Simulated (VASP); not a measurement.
# Li (Im-3m) in VASP: notebook

Aim: see how the results for Li move with the level of theory and the settings. Levels: PBE, RPBE, PBEsol+D3(BJ). Tasks: single point, relaxation of cell and atoms.

Everything below comes from runs of VASP 6.6.1. Logs are shortened: lines on timing, memory, paths and dates and some standing lists are left out, and cuts for length are marked.

## 1. Starting point

It takes space group Im-3m (No. 229, cubic). Conventional cell: a = 3.509 Å, b = 3.509 Å, c = 3.509 Å, α = 90.00°, β = 90.00°, γ = 90.00°. Around Li (site symmetry m-3m) lie 8 Li at 3.04 Å.

## 2. Single point, PBE

INCAR reads:

```
ALGO = Normal
EDIFF = 1E-7
ENCUT = 520
GGA = PE
ISIF = 2
ISMEAR = 0
LASPH = T
LCHARG = F
LREAL = F
LWAVE = F
NBANDS = 8
NELM = 100
PREC = Accurate
SIGMA = 0.022
```

KPOINTS reads:

```
k-points
0
Gamma
  11 11 11
```

POSCAR reads:

```
Li
1.0
   -1.7546500000      1.7546500000      1.7546500000
    1.7546500000     -1.7546500000      1.7546500000
    1.7546500000      1.7546500000     -1.7546500000
Li
1
Direct
    0.0000000000      0.0000000000      0.0000000000
```

Potentials or basis: VASP PAW PBE potentials, release 64 (Li_sv).

On the command line:

```bash
cat potpaw_PBE.64/Li_sv/POTCAR > POTCAR
mpirun -np 1 vasp_std > vasp.out
```

OUTCAR:

```text
EDIFF = 1E-7
   ENCUT = 520
   GGA = PE
   ISIF = 2
   ISMEAR = 0
   LASPH = T
   LREAL = F
   NELM = 100
   PREC = Accurate

 ion  position               nearest neighbor table
   1  0.000  0.000  0.000-

  LATTYP: Found a body centered cubic cell.
 ALAT       =     3.5093000000

  Lattice vectors:

 A1 = (  -1.7546500000,   1.7546500000,   1.7546500000)
 A2 = (   1.7546500000,  -1.7546500000,   1.7546500000)
 A3 = (   1.7546500000,   1.7546500000,  -1.7546500000)

Analysis of symmetry for initial positions (statically):
=====================================================================
 Subroutine PRICEL returns:
 Original cell was already a primitive cell.

 Routine SETGRP: Setting up the symmetry group for a
 body centered cubic supercell.

 Subroutine GETGRP returns: Found 48 space group operations
 (whereof 48 operations were pure point group operations)
 out of a pool of 48 trial point group operations.

The static configuration has the point symmetry O_h .

Analysis of symmetry for dynamics (positions and initial velocities):
=====================================================================
 Subroutine PRICEL returns:
 Original cell was already a primitive cell.

 Routine SETGRP: Setting up the symmetry group for a
 body centered cubic supercell.

 Subroutine GETGRP returns: Found 48 space group operations
 (whereof 48 operations were pure point group operations)
 out of a pool of 48 trial point group operations.

The dynamic configuration has the point symmetry O_h .

 Subroutine INISYM returns: Found 48 space group operations
 (whereof 48 operations are pure point group operations),
 and found     1 'primitive' translations

----------------------------------------------------------------------------------------

                                     Primitive cell

  volume of cell :      21.6088

  direct lattice vectors                    reciprocal lattice vectors
    -1.754650000  1.754650000  1.754650000     0.000000000  0.284957114  0.284957114
     1.754650000 -1.754650000  1.754650000     0.284957114  0.000000000  0.284957114
     1.754650000  1.754650000 -1.754650000     0.284957114  0.284957114  0.000000000

  length of vectors
     3.039142950  3.039142950  3.039142950     0.402990215  0.402990215  0.402990215

  position of ions in fractional coordinates (direct lattice)
     0.000000000  0.000000000  0.000000000

  ion indices of the primitive-cell ions
   primitive index   ion index
                 1           1

----------------------------------------------------------------------------------------

 KPOINTS: k-points

Automatic generation of k-mesh.
 Grid dimensions read from file:
 generate k-points for:   11   11   11

 Generating k-lattice:

  Cartesian coordinates                     Fractional coordinates (reciprocal lattice)
     0.000000000  0.025905192  0.025905192     0.090909091  0.000000000  0.000000000
     0.025905192  0.000000000  0.025905192     0.000000000  0.090909091  0.000000000
     0.025905192  0.025905192  0.000000000     0.000000000  0.000000000  0.090909091

  Length of vectors
     0.036635474  0.036635474  0.036635474

  Shift w.r.t. Gamma in fractional coordinates (k-lattice)
     0.000000000  0.000000000  0.000000000

 Subroutine IBZKPT returns following result:
 ===========================================

 Found     56 irreducible k-points:

 Following reciprocal coordinates:
            Coordinates               Weight
  0.000000  0.000000  0.000000      1.000000
  0.090909  0.000000  0.000000     12.000000
  0.181818  0.000000  0.000000     12.000000
  0.272727  0.000000  0.000000     12.000000
  0.363636  0.000000  0.000000     12.000000
  0.454545  0.000000  0.000000     12.000000
[... 16 lines left out ...]
  0.272727  0.181818  0.090909     48.000000
  0.363636  0.181818  0.090909     24.000000
 [... further k-points ...]
   k-points           NKPTS =     56   k-points in BZ     NKDIM =     56   number of bands    NBANDS=      8
   number of dos      NEDOS =    301   number of ions     NIONS =      1
   total plane-waves  NPLWV =  13824
   dimension x,y,z NGX =    24 NGY =   24 NGZ =   24
   dimension x,y,z NGXF=    48 NGYF=   48 NGZF=   48
   ions per type =               1
   NGX,Y,Z   is equivalent  to a cutoff of  13.13, 13.13, 13.13 a.u.
   NGXF,Y,Z  is equivalent  to a cutoff of  26.26, 26.26, 26.26 a.u.
 SYSTEM =  unknown system
   PREC   = accura    normal or accurate (medium, high low for compatibility)
   ISTART =      0    job   : 0-new  1-cont  2-samecut
   ICHARG =      2    charge: 1-file 2-atom 10-const
   ISPIN  =      1    spin polarized calculation?
   LNONCOLLINEAR =      F non collinear calculations
   LSORBIT =      F    spin-orbit coupling
   LASPH  =      T    aspherical Exc in radial PAW
   ENCUT  =  520.0 eV  38.22 Ry    6.18 a.u.   5.65  5.65  5.65*2*pi/ulx,y,z
   NELM   =    100;   NELMIN=  2; NELMDL= -5     # of ELM steps
   EDIFF  = 0.1E-06   stopping-criterion for ELM
   LREAL  =      F    real-space projection
   EDIFFG = 0.1E-05   stopping-criterion for IOM
   NSW    =      0    number of steps for IOM
   IBRION =     -1    ionic relax: 0-MD 1-quasi-New 2-CG
   NFREE  =      0    steps in history (QN), initial steepest desc. (CG)
   ISIF   =      2    stress and relaxation
   ISYM   =      2    0-nonsym 1-usesym 2-fastsym
   POTIM  = 0.5000    time-step for ionic-motion
   TEBEG  =    0.0;   TEEND  =   0.0 temperature during run
   PSTRESS=    0.0 pullay stress
   NELECT =       3.0000    total number of electrons
   NUPDOWN=      -1.0000    fix difference up-down
   EMIN   =  10.00;   EMAX   =-10.00  energy-range for DOS
   EFERMI =   0.00;   METHOD = LEGACY
   ISMEAR =     0;   SIGMA  =   0.02  broadening in eV -4-tet -1-fermi 0-gaus
   EFERMI_NEDOS =   21; number of points for ismear=-14 and -15
   IALGO  =     38    algorithm
   IMIX   =      4    mixing-type and parameters
     AMIX     =   0.40;   BMIX     =  1.00
     AMIX_MAG =   1.60;   BMIX_MAG =  1.00
  volume/ion in A,a.u.               =      21.61       145.82
  Fermi-wavevector in a.u.,A,eV,Ry     =   0.847692  1.601906  9.776898  0.718582
  Thomas-Fermi vector in A             =   1.963238
   LORBIT       =      0    0 simple, 1 ext, 2 COOP (PROOUT), +10 PAW based schemes
   GGA     = PE    functional components
   LHFCALC =     F    Hartree Fock is set to
   AEXX    =    0.0000 exact exchange contribution
   IVDW    =     0    specifies the selected vdW correction
   LEPSILON=     F    determine dielectric tensor
   LRPA    =     F    only Hartree local field effects (RPA)
 non-spin polarized calculation
 Gauss-broadening in eV      SIGMA  =   0.02
  energy-cutoff  :      520.00
  volume of cell :       21.61
 maximum number of plane-waves:       603
   NGX = 11   NGY = 11   NGZ = 11

 number of electron       2.9999991 magnetization

 Free energy of the ion-electron system (eV)
  ---------------------------------------------------
  ext. energy  EPLUGINS =         0.00000000
  ---------------------------------------------------
  free energy    TOTEN  =        -1.90410705 eV

  energy without entropy =       -1.90376980  energy(sigma->0) =       -1.90393842

 E-fermi :   0.4421     XC(G=0):  -6.8905

 val. band max:        0.4292401791   @ k =  -0.3636   0.4545   0.0909
 cond. band min:       0.4716223185   @ k =   0.4545   0.0000   0.0000
 fundamental gap:      0.0423821394
 Fermi energy:         0.4420524498

 k-point     1 :       0.0000    0.0000    0.0000
  band No.  band energies     occupation
      1     -46.1878      2.00000
      2      -3.0246      2.00000
      3      14.4009      0.00000
      4      14.4009      0.00000
      5      14.4009      0.00000
      6      19.0435      0.00000
      7      19.0435      0.00000
      8      19.0435      0.00000

 k-point     2 :       0.0909    0.0000    0.0000
  band No.  band energies     occupation
      1     -46.1865      2.00000
      2      -2.8717      2.00000
      3      13.3883      0.00000
      4      13.7220      0.00000
      5      14.1475      0.00000
      6      17.3847      0.00000
      7      17.5710      0.00000
      8      19.0568      0.00000

 k-point     3 :       0.1818    0.0000    0.0000
  band No.  band energies     occupation
      1     -46.1833      2.00000
      2      -2.4131      2.00000
      3      10.8507      0.00000
      4      12.5378      0.00000
      5      13.4922      0.00000
      6      15.9995      0.00000
      7      16.5602      0.00000
      8      18.9222      0.00000

 k-point     4 :       0.2727    0.0000    0.0000
  band No.  band energies     occupation
      1     -46.1791      2.00000
      2      -1.6524      2.00000
      3       8.0958      0.00000
      4      11.5027      0.00000
      5      12.7398      0.00000
      6      14.8024      0.00000
      7      16.4370      0.00000
      8      19.5306      0.00000

 k-point     5 :       0.3636    0.0000    0.0000
  band No.  band energies     occupation
      1     -46.1752      2.00000
      2      -0.6198      2.00000
      3       5.6476      0.00000
      4      10.7782      0.00000
      5      12.1466      0.00000
      6      14.0011      0.00000
      7      16.5772      0.00000
      8      20.6258      0.00000

 k-point     6 :       0.4545    0.0000    0.0000
  band No.  band energies     occupation
      1     -46.1730      2.00000
      2       0.4716      0.05733
      3       3.8327      0.00000
      4      10.4091      0.00000
      5      11.8297      0.00000
      6      13.5999      0.00000
      7      16.7423      0.00000
      8      21.8387      0.00000

 k-point     7 :       0.0909    0.0909    0.0000
  band No.  band energies     occupation
      1     -46.1843      2.00000
      2      -2.5657      2.00000
      3      12.1707      0.00000
      4      12.2489      0.00000
      5      13.3667      0.00000
      6      16.6957      0.00000
      7      16.9609      0.00000
      8      18.9448      0.00000

 k-point     8 :       0.1818    0.0909    0.0000
  band No.  band energies     occupation
      1     -46.1806      2.00000
      2      -1.9541      2.00000
      3       9.4908      0.00000
      4      11.1179      0.00000
      5      12.4344      0.00000
      6      16.3666      0.00000
      7      16.5594      0.00000
      8      19.2515      0.00000

 k-point     9 :       0.2727    0.0909    0.0000
  band No.  band energies     occupation
      1     -46.1766      2.00000
      2      -1.0466      2.00000
      3       6.8692      0.00000
      4      10.2700      0.00000
      5      11.6476      0.00000
      6      15.7403      0.00000
      7      16.6994      0.00000
      8      20.0264      0.00000

 k-point    10 :       0.3636    0.0909    0.0000
  band No.  band energies     occupation
      1     -46.1735      2.00000
      2       0.0830      2.00000
      3       4.6698      0.00000
      4       9.7457      0.00000
      5      11.1419      0.00000
      6      15.2786      0.00000
      7      16.9878      0.00000
      8      21.1272      0.00000
[... 78 lines left out ...]
 k-point    18 :       0.1818    0.0909    0.0909
  band No.  band energies     occupation
      1     -46.1779      2.00000
      2      -1.3445      2.00000
      3       8.2172      0.00000
      4       9.8466      0.00000
      5      10.5012      0.00000
      6      17.5770      0.00000
      7      17.8116      0.00000
      8      20.6963      0.00000

 k-point    19 :       0.2727    0.0909    0.0909
  band No.  band energies     occupation
      1     -46.1746      2.00000
      2      -0.2989      2.00000
      3       5.7728      0.00000
      4       9.1065      0.00000
      5       9.9373      0.00000
      6      17.4292      0.00000
      7      18.1264      0.00000
      8      21.3514      0.00000

 k-point    20 :       0.3636    0.0909    0.0909
  band No.  band energies     occupation
      1     -46.1726      2.00000
      2       0.8430      0.00000
      3       3.9146      0.00000
      4       8.7308      0.00000
      5       9.6496      0.00000
      6      17.2372      0.00000
      7      18.3462      0.00000
      8      22.4447      0.00000

 k-point    21 :      -0.0909    0.0909    0.0909
  band No.  band energies     occupation
      1     -46.1853      2.00000
      2      -2.7183      2.00000
      3      12.9452      0.00000
      4      12.9453      0.00000
      5      13.7904      0.00000
      6      16.1142      0.00000
      7      18.2440      0.00000
      8      18.2440      0.00000

 k-point    22 :       0.1818    0.1818    0.0909
  band No.  band energies     occupation
      1     -46.1750      2.00000
      2      -0.4304      2.00000
      3       6.7718      0.00000
      4       7.9228      0.00000
      5       9.7992      0.00000
      6      18.6405      0.00000
      7      18.8286      0.00000
      8      21.7365      0.00000

 k-point    23 :       0.2727    0.1818    0.0909
  band No.  band energies     occupation
      1     -46.1727      2.00000
      2       0.7455      0.00000
      3       4.8050      0.00000
      4       7.1329      0.00000
      5       9.4157      0.00000
      6      19.0532      0.00000
      7      19.6149      0.00000
      8      22.5811      0.00000

 k-point    24 :       0.3636    0.1818    0.0909
  band No.  band energies     occupation
      1     -46.1719      2.00000
      2       1.6552      0.00000
      3       3.5770      0.00000
      4       6.9154      0.00000
      5       9.2887      0.00000
      6      19.1039      0.00000
      7      20.0108      0.00000
      8      23.2686      0.00000

 [... further k-points ...]
[... 5 lines left out ...]
  --------------------------------------------------------------------------------------
  -------------------------------------------------------------------------------------
  Total       -0.1163789     -0.1163789     -0.1163789     -0.0000000     -0.0000000      0.0000000
  in kB       -8.6288581     -8.6288581     -8.6288581     -0.0000000     -0.0000000      0.0000000
  external PRESSURE =      -8.6288581 kB  Pullay stress =       0.0000000 kB

 VOLUME and BASIS-vectors are now :
 -----------------------------------------------------------------------------
  energy-cutoff  :      520.00
  volume of cell :       21.61
      direct lattice vectors                 reciprocal lattice vectors
    -1.754650000  1.754650000  1.754650000     0.000000000  0.284957114  0.284957114
     1.754650000 -1.754650000  1.754650000     0.284957114  0.000000000  0.284957114
     1.754650000  1.754650000 -1.754650000     0.284957114  0.284957114  0.000000000

 POSITION                                       TOTAL-FORCE (eV/Angst)
 -----------------------------------------------------------------------------------
      0.00000      0.00000      0.00000         0.000000     -0.000000     -0.000000
 -----------------------------------------------------------------------------------
    total drift:                                0.000000      0.000000     -0.000000

  FREE ENERGIE OF THE ION-ELECTRON SYSTEM (eV)
  ---------------------------------------------------
  free  energy   TOTEN  =        -1.9041070471 eV

  energy  without entropy=       -1.9037697994  energy(sigma->0) =       -1.90393842
```

Run time: 4.1 s. Hardware: 1 thread of Intel Xeon 6975P-C (Granite Rapids), shared host; peak memory 0.13 GiB.

Results:

- Free energy: -1.9041 eV
- Band gap on the k mesh: none (metal or under the smearing width)

Caveat: the cutoff is under 1.25 times the usual one of these potentials, so pressure, stress and relaxed cells hold a basis-set (Pulay) error.

(Continued in part 2 of 2.)
